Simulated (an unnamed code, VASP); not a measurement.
# CoCuAs2: VASP beside the unnamed code

Wanted: the spread between two codes on one cell, functional and k mesh. The cell is invented: As first built, before any earlier steps moved the atoms (in the runner's words): it takes the CoNiAs2 structure with some of its atoms replaced by other elements, volume scaled by an estimate. It may not be a known or stable phase. The cell is taken from a series of VASP runs on this material, whose earlier steps may have relaxed, scaled or displaced it; both programs get it as it stands.

Main program and level: unnamed code; plane waves, with VASP 6.6.1 beside it; relaxation of cell and atoms at PBE, DFT+U.

### Step 1. The starting structure

Symmetry: P-3m1, No. 164, trigonal system. Conventional cell: a = 3.778 Å, b = 3.778 Å, c = 5.002 Å, α = 90.00°, β = 90.00°, γ = 120.00°. As has 3 Co at 2.43 Å and 3 Cu at 2.61 Å nearest. Cu has 2 Co at 2.50 Å and 6 As at 2.61 Å nearest. Nearest to Co lie 6 As at 2.43 Å and 2 Cu at 2.50 Å. As first built, before any earlier steps moved the atoms (in the runner's words): sites of the CoNiAs2 structure (space group 164) filled with other elements, volume scaled by an estimate. Farther neighbours are not listed.

### Step 2. VASP: relaxation of cell and atoms, PBE, DFT+U

The relaxed volume is the usual yardstick between codes: its relative difference is about their pressure difference at one cell divided by the bulk modulus.

Lines of VASP's logs that name or quote its potential files are left out.

Input file INCAR:

```
SYSTEM = CoCuAs2
PREC = Accurate
ENCUT = 400
EDIFF = 1E-06
NELM = 100
ISMEAR = 0
SIGMA = 0.05
LREAL = .FALSE.
ALGO = Normal
GGA = PE
NBANDS = 23
ISPIN = 2
MAGMOM = 0 0 0.6 -2
LDAU = .TRUE.
LDAUTYPE = 2
LDAUL = -1 2 2
LDAUU = 0 5 4.5
LDAUJ = 0 0 0
LDAUPRINT = 1
LASPH = .TRUE.
LMAXMIX = 4
LORBIT = 11
LWAVE = .FALSE.
LCHARG = .FALSE.
KPAR = 2
IBRION = 2
NSW = 60
ISIF = 3
EDIFFG = -0.01
```

Input file POSCAR:

```
CoCuAs2
1.0
    3.7778510111      0.0000000000      0.0000000000
   -1.8889255055      3.2717150692      0.0000000000
    0.0000000000      0.0000000000      5.0019364430
As Cu Co
2 1 1
Direct
    0.6666666700      0.3333333300      0.2864302301
    0.3333333300      0.6666666700      0.7135697699
    0.0000000000      0.0000000000      0.0000000000
    0.0000000000      0.0000000000      0.5000000000
```

Input file KPOINTS:

```
Automatic mesh
0
Gamma
6 6 4
0 0 0
```

PAW data sets: As, Cu and Co (PBE family, release 64).

On the command line:

```console
$ mpirun -np 2 vasp_std
```

Numbers of over 12 decimals in the logs are rounded to 6 here.

Output:

```text
[banner, memory and clock lines left out]
running    2 mpi-ranks, on    1 nodes
 distrk:  each k-point on    1 cores,    2 groups
 distr:  one band on    1 cores,    1 groups

 POSCAR found type information on POSCAR AsCuCo
 POSCAR found :  3 types and       4 ions
 LDA part: xc-table for (Slater+PW92), standard interpolation
 POSCAR, INCAR and KPOINTS ok, starting setup
 FFT: planning ... GRIDC
 FFT: planning ... GRID_SOFT
 FFT: planning ... GRID
 WAVECAR not read
 entering main loop
       N       E                     dE             d eps       ncg     rms          rms(c)
DAV:   1     0.180978611881E+03    0.18098E+03   -0.11009E+04  2216   0.125E+03
DAV:   2    -0.332131938600E+01   -0.18430E+03   -0.17406E+03  2250   0.277E+02
DAV:   3    -0.153130026879E+02   -0.11992E+02   -0.11559E+02  2808   0.885E+01
DAV:   4    -0.156189024162E+02   -0.30590E+00   -0.30531E+00  2474   0.133E+01
DAV:   5    -0.156286731847E+02   -0.97708E-02   -0.97691E-02  3149   0.262E+00    0.121E+01
DAV:   6    -0.178143094937E+02   -0.21856E+01   -0.22272E+01  2425   0.848E+01    0.174E+01
DAV:   7    -0.150366983268E+02    0.27776E+01   -0.98173E+00  2631   0.669E+01    0.410E+00
DAV:   8    -0.150610179048E+02   -0.24320E-01   -0.15265E+00  2959   0.359E+01    0.246E+00
DAV:   9    -0.151104535636E+02   -0.49436E-01   -0.51653E-01  3732   0.181E+01    0.184E+00
DAV:  10    -0.151301186843E+02   -0.19665E-01   -0.83820E-02  3241   0.506E+00    0.994E-01
DAV:  11    -0.151499546334E+02   -0.19836E-01   -0.29730E-02  3723   0.242E+00    0.545E-01
DAV:  12    -0.151650310298E+02   -0.15076E-01   -0.39911E-02  3871   0.273E+00    0.256E-01
DAV:  13    -0.151691708740E+02   -0.41398E-02   -0.10115E-02  3921   0.106E+00    0.183E-01
DAV:  14    -0.151713241861E+02   -0.21533E-02   -0.89138E-03  3689   0.124E+00    0.801E-02
[...]
DAV:  37    -0.151706570151E+02   -0.25161E-03   -0.49473E-04  3207   0.180E-01    0.675E-02
DAV:  38    -0.151704527025E+02    0.20431E-03   -0.32319E-04  3079   0.144E-01    0.620E-02
DAV:  39    -0.151704860676E+02   -0.33365E-04   -0.10235E-05  2270   0.279E-02    0.616E-02
DAV:  40    -0.151706715500E+02   -0.18548E-03   -0.27305E-04  3208   0.132E-01    0.645E-02
DAV:  41    -0.151707508496E+02   -0.79300E-04   -0.55979E-05  3438   0.583E-02    0.654E-02
DAV:  42    -0.151706144543E+02    0.13640E-03   -0.13333E-04  3059   0.908E-02    0.630E-02
DAV:  43    -0.151706497541E+02   -0.35300E-04   -0.95114E-06  1730   0.244E-02    0.637E-02
DAV:  44    -0.151706498364E+02   -0.82297E-07   -0.32111E-07  1143   0.473E-03
   1 F= -.15170650E+02 E0= -.15169516E+02  d E =-.151706E+02  mag=    -0.9495
[...]
3 F= -.15169335E+02 E0= -.15168151E+02  d E =0.131497E-02  mag=    -0.9689
[...]
4 F= -.15169678E+02 E0= -.15168545E+02  d E =0.971815E-03  mag=    -0.9992
[...]
5 F= -.15169736E+02 E0= -.15168602E+02  d E =0.913769E-03  mag=    -0.9965
[...]
6 F= -.15169777E+02 E0= -.15168667E+02  d E =0.872806E-03  mag=    -1.0006
 curvature:  -0.20 expect dE=-0.179E-04 dE for cont linesearch -0.169E-04
 ZBRENT: bisectioning
 opt :   0.0570  next Energy=   -15.169801 (dE= 0.849E-03)
 bond charge predicted
       N       E                     dE             d eps       ncg     rms          rms(c)
DAV:   1    -0.151699059420E+02   -0.12826E-03   -0.15068E-03  2523   0.796E-01    0.888E-02
DAV:   2    -0.151699569779E+02   -0.51036E-04   -0.13263E-03  2524   0.852E-01    0.113E-01
DAV:   3    -0.151698183662E+02    0.13861E-03   -0.58582E-04  2718   0.581E-01    0.372E-02
DAV:   4    -0.151698030531E+02    0.15313E-04   -0.78057E-05  2698   0.327E-01    0.130E-02
DAV:   5    -0.151698019188E+02    0.11343E-05   -0.13415E-05  3332   0.700E-02    0.502E-03
DAV:   6    -0.151698021782E+02   -0.25948E-06   -0.14208E-06  1104   0.265E-02
   7 F= -.15169802E+02 E0= -.15168691E+02  d E =0.847658E-03  mag=    -0.9982
 curvature:  -0.29 expect dE=-0.435E-05 dE for cont linesearch -0.331E-05
 trial: gam= 0.00000 g(F)=  0.881E-07 g(S)=  0.151E-04 ort =-0.161E-03 (trialstep = 0.811E+00)
 search vector abs. value=  0.152E-04
 reached required accuracy - stopping structural energy minimisation
```

Parts of OUTCAR (step 2):

```text
ion  position               nearest neighbor table
   1  0.667  0.333  0.286-   4 2.43   4 2.43   4 2.43   3 2.61   3 2.61   3 2.61
   2  0.333  0.667  0.714-   4 2.43   4 2.43   4 2.43   3 2.61   3 2.61   3 2.61
   3  0.000  0.000  0.000-   4 2.50   4 2.50   1 2.61   2 2.61   1 2.61   2 2.61   1 2.61   2 2.61

  LATTYP: Found a hexagonal cell.
 ALAT       =     3.7778510111
 C/A-ratio  =     1.3240163332

 Subroutine GETGRP returns: Found 12 space group operations
 (whereof 12 operations were pure point group operations)

The static configuration has the point symmetry D_3d.

 Found     24 irreducible k-points:

   k-points           NKPTS =     24   k-points in BZ     NKDIM =     24   number of bands    NBANDS=     23

   dimension x,y,z NGX =    28 NGY =   28 NGZ =   36
   dimension x,y,z NGXF=    56 NGYF=   56 NGZF=   72

   ENCUT  =  400.0 eV  29.40 Ry    5.42 a.u.   6.16  6.16  8.16*2*pi/ulx,y,z

   NELECT =      30.0000    total number of electrons

 k-points in reciprocal lattice and weights: Automatic mesh
   0.00000000  0.00000000  0.00000000       0.007
   0.16666667  0.00000000  0.00000000       0.042
   0.33333333  0.00000000  0.00000000       0.042
   0.50000000  0.00000000  0.00000000       0.021
   0.16666667  0.16666667  0.00000000       0.042
   0.33333333  0.16666667  0.00000000       0.083
   0.33333333  0.33333333  0.00000000       0.014
   0.00000000  0.00000000  0.25000000       0.014
   0.16666667  0.00000000  0.25000000       0.042
[...]
0.33333333  0.16666667  0.50000000       0.083
   0.33333333  0.33333333  0.50000000       0.014

atom =   3  type =  2  l = 2

 onsite density matrix

spin component  1

  0.9342  0.0000 -0.0000 -0.0091 -0.0000
  0.0000  0.9498 -0.0000  0.0000 -0.0091
 -0.0000 -0.0000  0.9085  0.0000  0.0000
 -0.0091  0.0000  0.0000  0.9498 -0.0000
 -0.0000 -0.0091  0.0000 -0.0000  0.9342

spin component  2

  0.9392  0.0000 -0.0000 -0.0095 -0.0000
  0.0000  0.9375 -0.0000  0.0000 -0.0095
 -0.0000 -0.0000  0.9419  0.0000  0.0000
 -0.0095  0.0000  0.0000  0.9375 -0.0000
 -0.0000 -0.0095  0.0000 -0.0000  0.9392

 occupancies and eigenvectors

  o =  0.9085  v =  0.0000 -0.0000  1.0000  0.0000 -0.0000  0.0000  0.0000  0.0000  0.0000  0.0000      0.0000  0.0000  0.0000  0.0000  0.0000  0.0000  0.0000  0.0000  0.0000  0.0000
  o =  0.9288  v =  0.0000  0.0000  0.0000  0.0000  0.0000  0.6739 -0.0002  0.0000  0.7389 -0.0001      0.0000  0.0000  0.0000  0.0000  0.0000  0.0000  0.0000  0.0000  0.0000  0.0000
  o =  0.9288  v =  0.0000  0.0000  0.0000  0.0000  0.0000 -0.0001 -0.7389  0.0000 -0.0002 -0.6739      0.0000  0.0000  0.0000  0.0000  0.0000  0.0000  0.0000  0.0000  0.0000  0.0000
  o =  0.9300  v = -0.9086  0.0001  0.0000 -0.4176  0.0002  0.0000  0.0000  0.0000  0.0000  0.0000      0.0000  0.0000  0.0000  0.0000  0.0000  0.0000  0.0000  0.0000  0.0000  0.0000
  o =  0.9300  v =  0.0002  0.4176  0.0000  0.0001  0.9086  0.0000  0.0000  0.0000  0.0000  0.0000      0.0000  0.0000  0.0000  0.0000  0.0000  0.0000  0.0000  0.0000  0.0000  0.0000
  o =  0.9419  v =  0.0000  0.0000  0.0000  0.0000  0.0000  0.0000  0.0000  1.0000 -0.0000 -0.0000      0.0000  0.0000  0.0000  0.0000  0.0000  0.0000  0.0000  0.0000  0.0000  0.0000
  o =  0.9479  v =  0.0000  0.0000  0.0000  0.0000  0.0000  0.7389  0.0001 -0.0000 -0.6739 -0.0002      0.0000  0.0000  0.0000  0.0000  0.0000  0.0000  0.0000  0.0000  0.0000  0.0000
  o =  0.9479  v =  0.0000  0.0000  0.0000  0.0000  0.0000  0.0002 -0.6739  0.0000 -0.0001  0.7389      0.0000  0.0000  0.0000  0.0000  0.0000  0.0000  0.0000  0.0000  0.0000  0.0000
  o =  0.9539  v =  0.4176  0.0002 -0.0000 -0.9086 -0.0001  0.0000  0.0000  0.0000  0.0000  0.0000      0.0000  0.0000  0.0000  0.0000  0.0000  0.0000  0.0000  0.0000  0.0000  0.0000
  o =  0.9539  v =  0.0001 -0.9086  0.0000 -0.0002  0.4176  0.0000  0.0000  0.0000  0.0000  0.0000      0.0000  0.0000  0.0000  0.0000  0.0000  0.0000  0.0000  0.0000  0.0000  0.0000

atom =   4  type =  3  l = 2

 onsite density matrix

spin component  1

  0.7008 -0.0000 -0.0000  0.2558 -0.0000
 -0.0000  0.5889  0.0000  0.0000  0.2558
 -0.0000  0.0000  0.5417 -0.0000  0.0000
  0.2558  0.0000 -0.0000  0.5889  0.0000
 -0.0000  0.2558  0.0000  0.0000  0.7008

spin component  2

  0.8700 -0.0000 -0.0000  0.0434 -0.0000
 -0.0000  0.8886  0.0000  0.0000  0.0434
 -0.0000  0.0000  0.9128 -0.0000  0.0000
  0.0434  0.0000 -0.0000  0.8886  0.0000
 -0.0000  0.0434  0.0000  0.0000  0.8700

 occupancies and eigenvectors

  o =  0.3831  v =  0.6270  0.0002  0.0000 -0.7790 -0.0001  0.0000  0.0000  0.0000  0.0000  0.0000      0.0000  0.0000  0.0000  0.0000  0.0000  0.0000  0.0000  0.0000  0.0000  0.0000
  o =  0.3831  v =  0.0001 -0.7790 -0.0000 -0.0002  0.6270  0.0000  0.0000  0.0000  0.0000  0.0000      0.0000  0.0000  0.0000  0.0000  0.0000  0.0000  0.0000  0.0000  0.0000  0.0000
  o =  0.5417  v =  0.0000 -0.0000  1.0000  0.0000 -0.0000  0.0000  0.0000  0.0000  0.0000  0.0000      0.0000  0.0000  0.0000  0.0000  0.0000  0.0000  0.0000  0.0000  0.0000  0.0000
  o =  0.8350  v =  0.0000  0.0000  0.0000  0.0000  0.0000  0.7776  0.0001  0.0000 -0.6288 -0.0002      0.0000  0.0000  0.0000  0.0000  0.0000  0.0000  0.0000  0.0000  0.0000  0.0000
  o =  0.8350  v =  0.0000  0.0000  0.0000  0.0000  0.0000  0.0002 -0.6288 -0.0000 -0.0001  0.7776      0.0000  0.0000  0.0000  0.0000  0.0000  0.0000  0.0000  0.0000  0.0000  0.0000
  o =  0.9067  v = -0.7790  0.0001  0.0000 -0.6270  0.0002  0.0000  0.0000  0.0000  0.0000  0.0000      0.0000  0.0000  0.0000  0.0000  0.0000  0.0000  0.0000  0.0000  0.0000  0.0000
  o =  0.9067  v =  0.0002  0.6270  0.0000  0.0001  0.7790  0.0000  0.0000  0.0000  0.0000  0.0000      0.0000  0.0000  0.0000  0.0000  0.0000  0.0000  0.0000  0.0000  0.0000  0.0000
  o =  0.9128  v =  0.0000  0.0000  0.0000  0.0000  0.0000  0.0000 -0.0000  1.0000  0.0000 -0.0000      0.0000  0.0000  0.0000  0.0000  0.0000  0.0000  0.0000  0.0000  0.0000  0.0000
  o =  0.9237  v =  0.0000  0.0000  0.0000  0.0000  0.0000  0.6288 -0.0002 -0.0000  0.7776 -0.0001      0.0000  0.0000  0.0000  0.0000  0.0000  0.0000  0.0000  0.0000  0.0000  0.0000
  o =  0.9237  v =  0.0000  0.0000  0.0000  0.0000  0.0000  0.0001  0.7776  0.0000  0.0002  0.6288      0.0000  0.0000  0.0000  0.0000  0.0000  0.0000  0.0000  0.0000  0.0000  0.0000

 average (electrostatic) potential at core
       1 -48.0878       2 -48.0878       3 -63.4156       4 -81.1066

 E-fermi :   6.8272

 spin component 1
 k-point     1 :       0.0000    0.0000    0.0000
  band No.  band energies     occupation
    ...
      8       2.7254      1.00000
      9       3.9280      1.00000
     10       3.9280      1.00000
     11       5.6329      1.00000
     12       5.6329      1.00000
     13       7.2302      0.00000
     14       7.2302      0.00000
     15       7.4633      0.00000
     16       8.8993      0.00000
     17      10.0425      0.00000
    ...

 k-point     2 :       0.1667    0.0000    0.0000
  band No.  band energies     occupation
    ...
     10       3.9690      1.00000
     11       5.3704      1.00000
     12       5.5015      1.00000
     13       5.6209      1.00000
     14       6.6853      0.99997
     15       7.4089      0.00000
     16       8.9589      0.00000
     17       9.4487      0.00000
     18      10.4098      0.00000
     19      11.9564      0.00000
    ...

 k-point     3 :       0.3333    0.0000    0.0000
  band No.  band energies     occupation
    ...
     11       4.2371      1.00000
     12       4.9079      1.00000
     13       5.0707      1.00000
     14       6.0709      1.00000
     15       6.7648      0.96124
     16       7.6669      0.00000
     17       9.2792      0.00000
     18      10.8117      0.00000
     19      11.3365      0.00000
     20      12.8969      0.00000
    ...

 k-point     4 :       0.5000    0.0000    0.0000
  band No.  band energies     occupation
    ...
     11       4.1351      1.00000
     12       4.2906      1.00000
     13       4.7538      1.00000
     14       5.6042      1.00000
     15       5.9293      1.00000
     16       7.2729      0.00000
     17       9.0984      0.00000
     18      10.9410      0.00000
     19      11.0917      0.00000
     20      12.3596      0.00000
    ...

 k-point     5 :       0.1667    0.1667    0.0000
  band No.  band energies     occupation
    ...
     10       3.5735      1.00000
     11       4.8191      1.00000
     12       5.1623      1.00000
     13       5.3523      1.00000
     14       5.9764      1.00000
     15       7.1015      0.00000
     16       8.4875      0.00000
     17       9.3421      0.00000
     18       9.6182      0.00000
     19      12.2157      0.00000
    ...

 k-point     6 :       0.3333    0.1667    0.0000
  band No.  band energies     occupation
    ...
     11       4.6279      1.00000
     12       4.8478      1.00000
     13       4.9105      1.00000
     14       5.6426      1.00000
     15       6.2310      1.00000
     16       7.1419      0.00000
     17       8.9819      0.00000
     18       9.4651      0.00000
     19      11.3279      0.00000
     20      12.3614      0.00000
    ...

  Total       -0.0099326     -0.0099326     -0.0324650     -0.0000000      0.0000000     -0.0000000
  in kB       -0.2572734     -0.2572734     -0.8409035     -0.0000000      0.0000000     -0.0000000
  external PRESSURE =      -0.4518168 kB  Pullay stress =       0.0000000 kB

  energy-cutoff  :      400.00
  volume of cell :       61.86
      direct lattice vectors                 reciprocal lattice vectors
     3.778464211  0.000000000 -0.000000000     0.264657793  0.152800242  0.000000000
    -1.889232105  3.272246116  0.000000000    -0.000000000  0.305600485 -0.000000000
    -0.000000000  0.000000000  5.002869338     0.000000000 -0.000000000  0.199885292

 POSITION                                       TOTAL-FORCE (eV/Angst)
 -----------------------------------------------------------------------------------
      1.88923      1.09075      1.43302        -0.000000      0.000000      0.000956
     -0.00000      2.18150      3.56985        -0.000000     -0.000000     -0.000956
      0.00000      0.00000      0.00000         0.000000     -0.000000      0.000000
     -0.00000      0.00000      2.50143         0.000000      0.000000      0.000000
 -----------------------------------------------------------------------------------
    total drift:                               -0.000000     -0.000000      0.000000

  FREE ENERGIE OF THE ION-ELECTRON SYSTEM (eV)
  ---------------------------------------------------
  free  energy   TOTEN  =       -15.1698021782 eV

  energy  without entropy=      -15.1675801744  energy(sigma->0) =      -15.16869118

 reached required accuracy - stopping structural energy minimisation

 total charge
# of ion       s       p       d       tot
------------------------------------------
    1        1.250   1.415   0.059   2.723
    2        1.250   1.415   0.059   2.723
    3        0.389   0.339   9.350  10.078
    4        0.431   0.513   7.518   8.462
--------------------------------------------------
tot          3.319   3.681  16.985  23.985

 magnetization (x)
# of ion       s       p       d       tot
------------------------------------------
    1       -0.008   0.092   0.001   0.086
    2       -0.008   0.092   0.001   0.086
    3        0.002   0.022  -0.019   0.005
    4       -0.006  -0.011  -1.309  -1.326
--------------------------------------------------
tot         -0.019   0.194  -1.325  -1.150

[... 6 further parts left out ...]
```

A U on the itinerant d states of such a compound is hard to justify; it moves the bands at the Fermi level and favours large moments.

(Part 1 of 2 ends here.)

[Lines on the potential files, build, host, timing and source positions are cut from VASP's logs without a mark.]

[Logs are printed without paths, hosts, clocks, repeated set-up lines and the standing remarks that a program may print on its own settings, such as how far it seeks lower states.]

[Hosts, paths, dates, database ids (printed as entryN), source tags and the programs' standing remarks are cut or masked in the printed files.]
